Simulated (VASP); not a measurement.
# Ca3SbP (Pm-3m) in VASP: settings compared

Aim: see how the results for Ca3SbP move with the level of theory and the settings. Levels: PBEsol, LDA, r2SCAN. Tasks: relaxation of cell and atoms.

Everything below comes from runs of VASP 6.6.1. Logs are shortened: lines on timing, memory, paths and dates and some standing lists are left out, and cuts for length are marked.

### Step 1. The cell of the first run

It takes space group Pm-3m (No. 221, cubic). Conventional cell: a = 5.382 Å, b = 5.382 Å, c = 5.382 Å, α = 90.00°, β = 90.00°, γ = 90.00°. Within 3.5 Å of Ca (site symmetry 4/mmm) lie 2 P at 2.69 Å. Within 5.0 Å of Sb (site symmetry m-3m) lie 12 Ca at 3.81 Å and 8 P at 4.66 Å. Within 3.5 Å of P (site symmetry m-3m) lie 6 Ca at 2.69 Å.

### Step 2. Relaxation of cell and atoms, PBEsol

Input file INCAR:

```
PREC = Accurate ; ENCUT = 600
EDIFF = 1E-7 ; ISMEAR = 0
SIGMA = 0.01 ; LREAL = F
LASPH = T ; NELM = 80
ALGO = Normal ; ISIF = 3
LWAVE = F ; LCHARG = F
GGA = PS ; IBRION = 2
NSW = 60 ; EDIFFG = -0.01
```

Input file KPOINTS:

```
Automatic mesh
0
Gamma
  3 3 3
```

Input file POSCAR:

```
Ca3SbP
1.0
    5.3824437700      0.0000000000      0.0000000000
    0.0000000000      5.3824437700      0.0000000000
    0.0000000000      0.0000000000      5.3824437700
Ca Sb P
3 1 1
Direct
    0.0000000000      0.5000000000      0.5000000000
    0.5000000000      0.0000000000      0.5000000000
    0.5000000000      0.5000000000      0.0000000000
    0.0000000000      0.0000000000      0.0000000000
    0.5000000000      0.5000000000      0.5000000000
```

Potentials or basis: VASP PAW PBE potentials, release 64 (Ca_sv, Sb, P).

Command:

```
$ cat potpaw_PBE.64/Ca_sv/POTCAR potpaw_PBE.64/Sb/POTCAR potpaw_PBE.64/P/POTCAR > POTCAR
$ mpirun -np 1 vasp_std > vasp.out
```

OUTCAR:

```text
PREC = Accurate
   ENCUT = 600
   EDIFF = 1E-7
   ISMEAR = 0
   LREAL = F
   LASPH = T
   NELM = 80
   ISIF = 3
   GGA = PS
   IBRION = 2
   NSW = 60
   EDIFFG = -0.01

 ion  position               nearest neighbor table
   1  0.000  0.500  0.500-   5 2.69   5 2.69
   2  0.500  0.000  0.500-   5 2.69   5 2.69
   3  0.500  0.500  0.000-   5 2.69   5 2.69
   4  0.000  0.000  0.000-
   5  0.500  0.500  0.500-   1 2.69   2 2.69   3 2.69   3 2.69   2 2.69   1 2.69

  LATTYP: Found a simple cubic cell.
 ALAT       =     5.3824437700

  Lattice vectors:

 A1 = (   5.3824437700,   0.0000000000,   0.0000000000)
 A2 = (   0.0000000000,   5.3824437700,   0.0000000000)
 A3 = (   0.0000000000,   0.0000000000,   5.3824437700)

Analysis of symmetry for initial positions (statically):
=====================================================================
 Subroutine PRICEL returns:
 Original cell was already a primitive cell.

 Routine SETGRP: Setting up the symmetry group for a
 simple cubic supercell.

 Subroutine GETGRP returns: Found 48 space group operations
 (whereof 48 operations were pure point group operations)
 out of a pool of 48 trial point group operations.

The static configuration has the point symmetry O_h .

Analysis of symmetry for dynamics (positions and initial velocities):
=====================================================================
 Subroutine PRICEL returns:
 Original cell was already a primitive cell.

 Routine SETGRP: Setting up the symmetry group for a
 simple cubic supercell.

 Subroutine GETGRP returns: Found 48 space group operations
 (whereof 48 operations were pure point group operations)
 out of a pool of 48 trial point group operations.

The dynamic configuration has the point symmetry O_h .

 Subroutine INISYM returns: Found 48 space group operations
 (whereof 48 operations are pure point group operations),
 and found     1 'primitive' translations

----------------------------------------------------------------------------------------

                                     Primitive cell

  volume of cell :     155.9332

  direct lattice vectors                    reciprocal lattice vectors
     5.382443770  0.000000000  0.000000000     0.185789214  0.000000000  0.000000000
     0.000000000  5.382443770  0.000000000     0.000000000  0.185789214  0.000000000
     0.000000000  0.000000000  5.382443770     0.000000000  0.000000000  0.185789214

  length of vectors
     5.382443770  5.382443770  5.382443770     0.185789214  0.185789214  0.185789214

  position of ions in fractional coordinates (direct lattice)
     0.000000000  0.500000000  0.500000000
     0.500000000  0.000000000  0.500000000
     0.500000000  0.500000000  0.000000000
     0.000000000  0.000000000  0.000000000
     0.500000000  0.500000000  0.500000000

  ion indices of the primitive-cell ions
   primitive index   ion index
                 1           1
                 2           2
                 3           3
                 4           4
                 5           5

----------------------------------------------------------------------------------------

 KPOINTS: Automatic mesh

Automatic generation of k-mesh.
 Grid dimensions read from file:
 generate k-points for:    3    3    3

 Generating k-lattice:

  Cartesian coordinates                     Fractional coordinates (reciprocal lattice)
     0.061929738  0.000000000  0.000000000     0.333333333  0.000000000  0.000000000
     0.000000000  0.061929738  0.000000000     0.000000000  0.333333333  0.000000000
     0.000000000  0.000000000  0.061929738     0.000000000  0.000000000  0.333333333

  Length of vectors
     0.061929738  0.061929738  0.061929738

  Shift w.r.t. Gamma in fractional coordinates (k-lattice)
     0.000000000  0.000000000  0.000000000

 Subroutine IBZKPT returns following result:
 ===========================================

 Found      4 irreducible k-points:

 Following reciprocal coordinates:
            Coordinates               Weight
  0.000000  0.000000  0.000000      1.000000
  0.333333  0.000000  0.000000      6.000000
  0.333333  0.333333  0.000000     12.000000
  0.333333  0.333333  0.333333      8.000000
   k-points           NKPTS =      4   k-points in BZ     NKDIM =      4   number of bands    NBANDS=     24
   number of dos      NEDOS =    301   number of ions     NIONS =      5
   total plane-waves  NPLWV = 110592
   dimension x,y,z NGX =    48 NGY =   48 NGZ =   48
   dimension x,y,z NGXF=    96 NGYF=   96 NGZF=   96
   ions per type =               3   1   1
   NGX,Y,Z   is equivalent  to a cutoff of  14.83, 14.83, 14.83 a.u.
   NGXF,Y,Z  is equivalent  to a cutoff of  29.65, 29.65, 29.65 a.u.
 SYSTEM =  unknown system
   PREC   = accura    normal or accurate (medium, high low for compatibility)
   ISTART =      0    job   : 0-new  1-cont  2-samecut
   ICHARG =      2    charge: 1-file 2-atom 10-const
   ISPIN  =      1    spin polarized calculation?
   LNONCOLLINEAR =      F non collinear calculations
   LSORBIT =      F    spin-orbit coupling
   LASPH  =      T    aspherical Exc in radial PAW
   ENCUT  =  600.0 eV  44.10 Ry    6.64 a.u.  10.75 10.75 10.75*2*pi/ulx,y,z
   NELM   =     80;   NELMIN=  2; NELMDL= -5     # of ELM steps
   EDIFF  = 0.1E-06   stopping-criterion for ELM
   LREAL  =      F    real-space projection
   EDIFFG = -.1E-01   stopping-criterion for IOM
   NSW    =     60    number of steps for IOM
   IBRION =      2    ionic relax: 0-MD 1-quasi-New 2-CG
   NFREE  =      1    steps in history (QN), initial steepest desc. (CG)
   ISIF   =      3    stress and relaxation
   ISYM   =      2    0-nonsym 1-usesym 2-fastsym
   POTIM  = 0.5000    time-step for ionic-motion
   TEBEG  =    0.0;   TEEND  =   0.0 temperature during run
   PSTRESS=    0.0 pullay stress
   NELECT =      40.0000    total number of electrons
   NUPDOWN=      -1.0000    fix difference up-down
   EMIN   =  10.00;   EMAX   =-10.00  energy-range for DOS
   EFERMI =   0.00;   METHOD = LEGACY
   ISMEAR =     0;   SIGMA  =   0.01  broadening in eV -4-tet -1-fermi 0-gaus
   EFERMI_NEDOS =   21; number of points for ismear=-14 and -15
   IALGO  =     38    algorithm
   IMIX   =      4    mixing-type and parameters
     AMIX     =   0.40;   BMIX     =  1.00
     AMIX_MAG =   1.60;   BMIX_MAG =  1.00
  volume/ion in A,a.u.               =      31.19       210.46
  Fermi-wavevector in a.u.,A,eV,Ry     =   1.040196  1.965686 14.721619  1.082008
  Thomas-Fermi vector in A             =   2.174761
   LORBIT       =      0    0 simple, 1 ext, 2 COOP (PROOUT), +10 PAW based schemes
   GGA     = PS    functional components
   LHFCALC =     F    Hartree Fock is set to
   AEXX    =    0.0000 exact exchange contribution
   IVDW    =     0    specifies the selected vdW correction
   LEPSILON=     F    determine dielectric tensor
   LRPA    =     F    only Hartree local field effects (RPA)
 conjugate gradient relaxation of ions
 non-spin polarized calculation
 Gauss-broadening in eV      SIGMA  =   0.01
  energy-cutoff  :      600.00
  volume of cell :      155.93
 maximum number of plane-waves:      5213
 NGX is ok and might be reduce to    48
   NGX = 21   NGY = 21   NGZ = 21

--------------------------------------- Ionic step        1  -------------------------------------------

 number of electron      39.9999996 magnetization

 Free energy of the ion-electron system (eV)
  ---------------------------------------------------
  ext. energy  EPLUGINS =         0.00000000
  ---------------------------------------------------
  free energy    TOTEN  =       -21.59418431 eV

  energy without entropy =      -21.59418431  energy(sigma->0) =      -21.59418431

------------------------ aborting loop because EDIFF is reached ----------------------------------------

  FORCE on cell =-STRESS in cart. coord.  units (eV):
  Direction    XX          YY          ZZ          XY          YZ          ZX
  --------------------------------------------------------------------------------------
  -------------------------------------------------------------------------------------
  Total       -1.1472826     -1.1472826     -1.1472826     -0.0000000      0.0000000      0.0000000
  in kB      -11.7880644    -11.7880644    -11.7880644     -0.0000000      0.0000000      0.0000000
  external PRESSURE =     -11.7880644 kB  Pullay stress =       0.0000000 kB

 VOLUME and BASIS-vectors are now :
 -----------------------------------------------------------------------------
  energy-cutoff  :      600.00
  volume of cell :      155.93
      direct lattice vectors                 reciprocal lattice vectors
     5.382443770  0.000000000  0.000000000     0.185789214  0.000000000  0.000000000
     0.000000000  5.382443770  0.000000000     0.000000000  0.185789214  0.000000000
     0.000000000  0.000000000  5.382443770     0.000000000  0.000000000  0.185789214
[... 40 lines left out ...]
 POSITION                                       TOTAL-FORCE (eV/Angst)
 -----------------------------------------------------------------------------------
     -0.00000      2.66143      2.66143         0.000000      0.000000      0.000000
      2.66143     -0.00000      2.66143         0.000000      0.000000      0.000000
      2.66143      2.66143      0.00000        -0.000000      0.000000      0.000000
      0.00000      0.00000      0.00000         0.000000      0.000000      0.000000
      2.66143      2.66143      2.66143        -0.000000      0.000000      0.000000
 -----------------------------------------------------------------------------------
    total drift:                                0.000000      0.000000     -0.000000

  FREE ENERGIE OF THE ION-ELECTRON SYSTEM (eV)
  ---------------------------------------------------
  free  energy   TOTEN  =       -21.6114243534 eV

  energy  without entropy=      -21.6114243534  energy(sigma->0) =      -21.61142435

--------------------------------------- Ionic step        3  -------------------------------------------

 number of electron      40.0000003 magnetization

 Free energy of the ion-electron system (eV)
  ---------------------------------------------------
  ext. energy  EPLUGINS =         0.00000000
  ---------------------------------------------------
  free energy    TOTEN  =       -21.61163261 eV

  energy without entropy =      -21.61163261  energy(sigma->0) =      -21.61163261

 E-fermi :   3.5927     XC(G=0):  -8.7994

 val. band max:        3.5342056929   @ k =   0.0000   0.0000   0.0000
 cond. band min:       4.1020590027   @ k =   0.0000   0.0000   0.0000
 fundamental gap:      0.5678533098
 Fermi energy:         3.5926842346

 k-point     1 :       0.0000    0.0000    0.0000
  band No.  band energies     occupation
      1     -37.3878      2.00000
      2     -37.3613      2.00000
      3     -37.3613      2.00000
      4     -18.5833      2.00000
      5     -18.5833      2.00000
      6     -18.5833      2.00000
[... 16 lines left out ...]
     23       4.1992      0.00000
     24       4.4657      0.00000
[... 101 lines left out ...]
 POSITION                                       TOTAL-FORCE (eV/Angst)
 -----------------------------------------------------------------------------------
     -0.00000      2.66430      2.66430         0.000000      0.000000      0.000000
      2.66430     -0.00000      2.66430         0.000000      0.000000      0.000000
      2.66430      2.66430      0.00000        -0.000000      0.000000      0.000000
      0.00000      0.00000      0.00000         0.000000      0.000000      0.000000
      2.66430      2.66430      2.66430        -0.000000      0.000000      0.000000
 -----------------------------------------------------------------------------------
    total drift:                                0.000000      0.000000     -0.000000

  FREE ENERGIE OF THE ION-ELECTRON SYSTEM (eV)
  ---------------------------------------------------
  free  energy   TOTEN  =       -21.6116326059 eV

  energy  without entropy=      -21.6116326059  energy(sigma->0) =      -21.61163261

 reached required accuracy - stopping structural energy minimisation
```

Wall time 60 s (1 thread of Intel Xeon Platinum 8375C at 2.90GHz (Ice Lake), shared host); peak memory 0.34 GiB.

What came out:

| Item | Value |
| --- | --- |
| Free energy | -21.6116 eV |
| Relaxed volume | 30.26 Å³/atom |
| Relaxed cell | a = 5.329 Å, b = 5.329 Å, c = 5.329 Å, α = 90.00°, β = 90.00°, γ = 90.00° |
| Space group after relaxing (to 0.1 Å) | Pm-3m (No. 221) |
| Energy gained by relaxing | 3.5 meV/atom |
| Ionic steps | 3 |
| Pressure after relaxing | 0.0 GPa |
| Band gap on the k mesh | 0.57 eV |

The path:
```tsv
step	energy change (eV)	largest force (eV/Å)	pressure (GPa)	volume (Å³)
1	0.0000	0.0000	-1.18	155.93
2	-0.0172	0.0000	0.14	150.81
3	-0.0174	0.0000	0.00	151.30
```

Final structure:
```
Ca Sb P
1.0
     5.32860    0.00000    0.00000
     0.00000    5.32860    0.00000
     0.00000    0.00000    5.32860
Ca Sb P
3 1 1
Direct
  0.00000 0.50000 0.50000
  0.50000 0.00000 0.50000
  0.50000 0.50000 0.00000
  0.00000 0.00000 0.00000
  0.50000 0.50000 0.50000
```

Levels at points of the mesh, in eV from the valence-band top:
```
           k point  band 17  band 18  band 19  band 20  band 21  band 22  band 23  band 24
(0.00, 0.00, 0.00)    -1.85     0.00     0.00     0.00     0.57     0.57     0.67     0.93
```

Caveat: the PAW data sets were made with another functional, which shifts forces and pressure a little; spin-orbit coupling is left out, which moves the levels of the heavy elements.

(Part 1 of 2 ends here.)
